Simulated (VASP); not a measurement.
# AlRh (Pm-3m) in VASP: single point with PBEsol

Aim: the single point of AlRh with PBEsol.

Everything below comes from runs of VASP 6.6.1. Logs are shortened: lines on timing, memory, paths and dates and some standing lists are left out, and cuts for length are marked.

### Step 1. The cell of the first run

The structure is cubic, space group Pm-3m (No. 221). The conventional cell has a = 2.977 Å, b = 2.977 Å, c = 2.977 Å, α = 90.00°, β = 90.00°, γ = 90.00°. Within 3.4 Å of Al (site symmetry m-3m) lie 8 Rh at 2.58 Å and 6 Al at 2.98 Å. Rh (site symmetry m-3m) has 8 Al at 2.58 Å and 6 Rh at 2.98 Å within 3.4 Å.

### Step 2. Single point, PBEsol

File INCAR:

```
PREC = Accurate
ENCUT = 520
EDIFF = 1E-6
ISMEAR = 0
SIGMA = 0.15
LREAL = F
LASPH = T
NELM = 80
ALGO = Fast
ISIF = 2
LWAVE = F
LCHARG = F
GGA = PS
NBANDS = 16
```

File KPOINTS:

```
regular mesh
0
Gamma
  16 16 16
```

File POSCAR:

```
AlRh
1.0
    2.9773224700      0.0000000000      0.0000000000
    0.0000000000      2.9773224700      0.0000000000
    0.0000000000      0.0000000000      2.9773224700
Al Rh
1 1
Direct
    0.0000000000      0.0000000000      0.0000000000
    0.5000000000      0.5000000000      0.5000000000
```

Potentials or basis: VASP PAW PBE potentials, release 64 (Al, Rh_pv).

Launch:

```
> cat potpaw_PBE.64/Al/POTCAR potpaw_PBE.64/Rh_pv/POTCAR > POTCAR
> mpirun -np 1 vasp_std > vasp.out
```

OUTCAR:

```text
PREC = Accurate
   ENCUT = 520
   EDIFF = 1E-6
   ISMEAR = 0
   LREAL = F
   LASPH = T
   NELM = 80
   ISIF = 2
   GGA = PS

 ion  position               nearest neighbor table
   1  0.000  0.000  0.000-   2 2.58   2 2.58   2 2.58   2 2.58   2 2.58   2 2.58   2 2.58   2 2.58

   2  0.500  0.500  0.500-   1 2.58   1 2.58   1 2.58   1 2.58   1 2.58   1 2.58   1 2.58   1 2.58

  LATTYP: Found a simple cubic cell.
 ALAT       =     2.9773224700

  Lattice vectors:

 A1 = (   2.9773224700,   0.0000000000,   0.0000000000)
 A2 = (   0.0000000000,   2.9773224700,   0.0000000000)
 A3 = (   0.0000000000,   0.0000000000,   2.9773224700)

Analysis of symmetry for initial positions (statically):
=====================================================================
 Subroutine PRICEL returns:
 Original cell was already a primitive cell.

 Routine SETGRP: Setting up the symmetry group for a
 simple cubic supercell.

 Subroutine GETGRP returns: Found 48 space group operations
 (whereof 48 operations were pure point group operations)
 out of a pool of 48 trial point group operations.

The static configuration has the point symmetry O_h .

Analysis of symmetry for dynamics (positions and initial velocities):
=====================================================================
 Subroutine PRICEL returns:
 Original cell was already a primitive cell.

 Routine SETGRP: Setting up the symmetry group for a
 simple cubic supercell.

 Subroutine GETGRP returns: Found 48 space group operations
 (whereof 48 operations were pure point group operations)
 out of a pool of 48 trial point group operations.

The dynamic configuration has the point symmetry O_h .

 Subroutine INISYM returns: Found 48 space group operations
 (whereof 48 operations are pure point group operations),
 and found     1 'primitive' translations

----------------------------------------------------------------------------------------

                                     Primitive cell

  volume of cell :      26.3923

  direct lattice vectors                    reciprocal lattice vectors
     2.977322470  0.000000000  0.000000000     0.335872251  0.000000000  0.000000000
     0.000000000  2.977322470  0.000000000     0.000000000  0.335872251  0.000000000
     0.000000000  0.000000000  2.977322470     0.000000000  0.000000000  0.335872251

  length of vectors
     2.977322470  2.977322470  2.977322470     0.335872251  0.335872251  0.335872251

  position of ions in fractional coordinates (direct lattice)
     0.000000000  0.000000000  0.000000000
     0.500000000  0.500000000  0.500000000

  ion indices of the primitive-cell ions
   primitive index   ion index
                 1           1
                 2           2

----------------------------------------------------------------------------------------

 KPOINTS: regular mesh

Automatic generation of k-mesh.
 Grid dimensions read from file:
 generate k-points for:   16   16   16

 Generating k-lattice:

  Cartesian coordinates                     Fractional coordinates (reciprocal lattice)
     0.020992016  0.000000000  0.000000000     0.062500000  0.000000000  0.000000000
     0.000000000  0.020992016  0.000000000     0.000000000  0.062500000  0.000000000
     0.000000000  0.000000000  0.020992016     0.000000000  0.000000000  0.062500000

  Length of vectors
     0.020992016  0.020992016  0.020992016

  Shift w.r.t. Gamma in fractional coordinates (k-lattice)
     0.000000000  0.000000000  0.000000000

 Subroutine IBZKPT returns following result:
 ===========================================

 Found    165 irreducible k-points:

 Following reciprocal coordinates:
            Coordinates               Weight
  0.000000  0.000000  0.000000      1.000000
  0.062500  0.000000  0.000000      6.000000
  0.125000  0.000000  0.000000      6.000000
  0.187500  0.000000  0.000000      6.000000
  0.250000  0.000000  0.000000      6.000000
  0.312500  0.000000  0.000000      6.000000
[... 16 lines left out ...]
  0.437500  0.125000  0.000000     24.000000
  0.500000  0.125000  0.000000     12.000000
 [... further k-points ...]
   k-points           NKPTS =    165   k-points in BZ     NKDIM =    165   number of bands    NBANDS=     16
   number of dos      NEDOS =    301   number of ions     NIONS =      2
   total plane-waves  NPLWV =  13824
   dimension x,y,z NGX =    24 NGY =   24 NGZ =   24
   dimension x,y,z NGXF=    48 NGYF=   48 NGZF=   48
   ions per type =               1   1
   NGX,Y,Z   is equivalent  to a cutoff of  13.40, 13.40, 13.40 a.u.
   NGXF,Y,Z  is equivalent  to a cutoff of  26.80, 26.80, 26.80 a.u.
 SYSTEM =  unknown system
   PREC   = accura    normal or accurate (medium, high low for compatibility)
   ISTART =      0    job   : 0-new  1-cont  2-samecut
   ICHARG =      2    charge: 1-file 2-atom 10-const
   ISPIN  =      1    spin polarized calculation?
   LNONCOLLINEAR =      F non collinear calculations
   LSORBIT =      F    spin-orbit coupling
   LASPH  =      T    aspherical Exc in radial PAW
   ENCUT  =  520.0 eV  38.22 Ry    6.18 a.u.   5.54  5.54  5.54*2*pi/ulx,y,z
   NELM   =     80;   NELMIN=  2; NELMDL= -5     # of ELM steps
   EDIFF  = 0.1E-05   stopping-criterion for ELM
   LREAL  =      F    real-space projection
[... 7 lines left out ...]
   TEBEG  =    0.0;   TEEND  =   0.0 temperature during run
   PSTRESS=    0.0 pullay stress
   NELECT =      18.0000    total number of electrons
   NUPDOWN=      -1.0000    fix difference up-down
   EMIN   =  10.00;   EMAX   =-10.00  energy-range for DOS
   EFERMI =   0.00;   METHOD = LEGACY
   ISMEAR =     0;   SIGMA  =   0.15  broadening in eV -4-tet -1-fermi 0-gaus
   EFERMI_NEDOS =   21; number of points for ismear=-14 and -15
   IALGO  =     68    algorithm
   IMIX   =      4    mixing-type and parameters
     AMIX     =   0.40;   BMIX     =  1.00
     AMIX_MAG =   1.60;   BMIX_MAG =  1.00
  volume/ion in A,a.u.               =      13.20        89.05
  Fermi-wavevector in a.u.,A,eV,Ry     =   1.441030  2.723152 28.253429  2.076568
  Thomas-Fermi vector in A             =   2.559708
   LORBIT       =      0    0 simple, 1 ext, 2 COOP (PROOUT), +10 PAW based schemes
   GGA     = PS    functional components
   LHFCALC =     F    Hartree Fock is set to
   AEXX    =    0.0000 exact exchange contribution
   IVDW    =     0    specifies the selected vdW correction
   LEPSILON=     F    determine dielectric tensor
   LRPA    =     F    only Hartree local field effects (RPA)
 non-spin polarized calculation
 RMM-DIIS sequential band-by-band and
 Gauss-broadening in eV      SIGMA  =   0.15
  energy-cutoff  :      520.00
  volume of cell :       26.39
 maximum number of plane-waves:       739
 NGX is ok and might be reduce to    24
   NGX = 11   NGY = 11   NGZ = 11

 number of electron      17.9999996 magnetization

 Free energy of the ion-electron system (eV)
  ---------------------------------------------------
  ext. energy  EPLUGINS =         0.00000000
  ---------------------------------------------------
  free energy    TOTEN  =       -14.41282420 eV

  energy without entropy =      -14.40710055  energy(sigma->0) =      -14.40996237

 E-fermi :  11.5874     XC(G=0): -12.7660

 val. band max:       11.5794852348   @ k =   0.5000   0.4375   0.1875
 cond. band min:      11.5893055049   @ k =   0.5000   0.3750   0.1250
 fundamental gap:      0.0098202701
 Fermi energy:        11.5873804954

 k-point     1 :       0.0000    0.0000    0.0000
  band No.  band energies     occupation
      1     -35.1270      2.00000
      2     -35.1270      2.00000
      3     -35.1270      2.00000
      4       0.6899      2.00000
      5       6.5656      2.00000
      6       6.5656      2.00000
[... 8 lines left out ...]
     15      25.3955      0.00000
     16      30.8294      0.00000

 k-point     2 :       0.0625    0.0000    0.0000
  band No.  band energies     occupation
      1     -35.1327      2.00000
      2     -35.1265      2.00000
      3     -35.1265      2.00000
      4       0.7643      2.00000
      5       6.5891      2.00000
      6       6.5920      2.00000
[... 8 lines left out ...]
     15      25.6360      0.00000
     16      30.3620      0.00000

 k-point     3 :       0.1250    0.0000    0.0000
  band No.  band energies     occupation
      1     -35.1491      2.00000
      2     -35.1252      2.00000
      3     -35.1252      2.00000
      4       0.9851      2.00000
      5       6.6572      2.00000
      6       6.6578      2.00000
[... 8 lines left out ...]
     15      26.3955      0.00000
     16      29.3503      0.00000

 k-point     4 :       0.1875    0.0000    0.0000
  band No.  band energies     occupation
      1     -35.1735      2.00000
      2     -35.1231      2.00000
      3     -35.1231      2.00000
      4       1.3453      2.00000
      5       6.7199      2.00000
      6       6.7623      2.00000
[... 8 lines left out ...]
     15      27.6663      0.00000
     16      28.1679      0.00000
[... 324 lines left out ...]
 k-point    22 :       0.3750    0.1250    0.0000
  band No.  band energies     occupation
      1     -35.2523      2.00000
      2     -35.1377      2.00000
      3     -35.1145      2.00000
      4       3.3462      2.00000
      5       6.1347      2.00000
      6       7.2803      2.00000
[... 8 lines left out ...]
     15      24.5734      0.00000
     16      25.3045      0.00000

 k-point    23 :       0.4375    0.1250    0.0000
  band No.  band energies     occupation
      1     -35.2682      2.00000
      2     -35.1363      2.00000
      3     -35.1131      2.00000
      4       4.0689      2.00000
      5       5.5217      2.00000
      6       7.3760      2.00000
[... 8 lines left out ...]
     15      23.5272      0.00000
     16      25.6409      0.00000

 k-point    24 :       0.5000    0.1250    0.0000
  band No.  band energies     occupation
      1     -35.2738      2.00000
      2     -35.1358      2.00000
      3     -35.1127      2.00000
      4       4.7910      2.00000
      5       4.8313      2.00000
      6       7.4123      2.00000
[... 8 lines left out ...]
     15      22.7653      0.00000
     16      25.7766      0.00000

 [... further k-points ...]

------------------------ aborting loop because EDIFF is reached ----------------------------------------

  FORCE on cell =-STRESS in cart. coord.  units (eV):
  Direction    XX          YY          ZZ          XY          YZ          ZX
  --------------------------------------------------------------------------------------
  -------------------------------------------------------------------------------------
  Total       -0.1581303     -0.1581303     -0.1581303      0.0000000      0.0000000      0.0000000
  in kB       -9.5994897     -9.5994897     -9.5994897      0.0000000      0.0000000      0.0000000
  external PRESSURE =      -9.5994897 kB  Pullay stress =       0.0000000 kB

 VOLUME and BASIS-vectors are now :
 -----------------------------------------------------------------------------
  energy-cutoff  :      520.00
  volume of cell :       26.39
      direct lattice vectors                 reciprocal lattice vectors
     2.977322470  0.000000000  0.000000000     0.335872251  0.000000000  0.000000000
     0.000000000  2.977322470  0.000000000     0.000000000  0.335872251  0.000000000
     0.000000000  0.000000000  2.977322470     0.000000000  0.000000000  0.335872251

 POSITION                                       TOTAL-FORCE (eV/Angst)
 -----------------------------------------------------------------------------------
      0.00000      0.00000      0.00000         0.000000      0.000000      0.000000
      1.48866      1.48866      1.48866         0.000000      0.000000      0.000000
 -----------------------------------------------------------------------------------
    total drift:                                0.000000     -0.000000     -0.000000

  FREE ENERGIE OF THE ION-ELECTRON SYSTEM (eV)
  ---------------------------------------------------
  free  energy   TOTEN  =       -14.4128241980 eV

  energy  without entropy=      -14.4071005459  energy(sigma->0) =      -14.40996237
```

Wall time 35 s (1 thread of Intel Xeon Platinum 8375C at 2.90GHz (Ice Lake), shared host); peak memory 0.19 GiB.

Results:

```
Free energy            : -14.4128 eV
Pressure               : -1.0 GPa
Band gap on the k mesh : zero (bands 9 and 10 overlap by 2.53 eV)
```

Levels at points of the mesh, in eV from the Fermi level:
```tsv
k point	band 7	band 8	band 9	band 10	band 11	band 12
(0.00, 0.00, 0.00)	-1.73	-1.73	-1.73	5.01	5.01	5.01
(0.50, 0.00, 0.00)	-3.25	-3.25	-1.52	0.26	6.62	9.91
(0.50, 0.50, 0.00)	-2.89	-2.59	-2.59	-0.57	3.42	4.40
(0.50, 0.50, 0.50)	-0.49	-0.49	1.75	2.79	2.79	2.79
```

Caveat: the PAW data sets were made with another functional, which shifts forces and pressure a little.
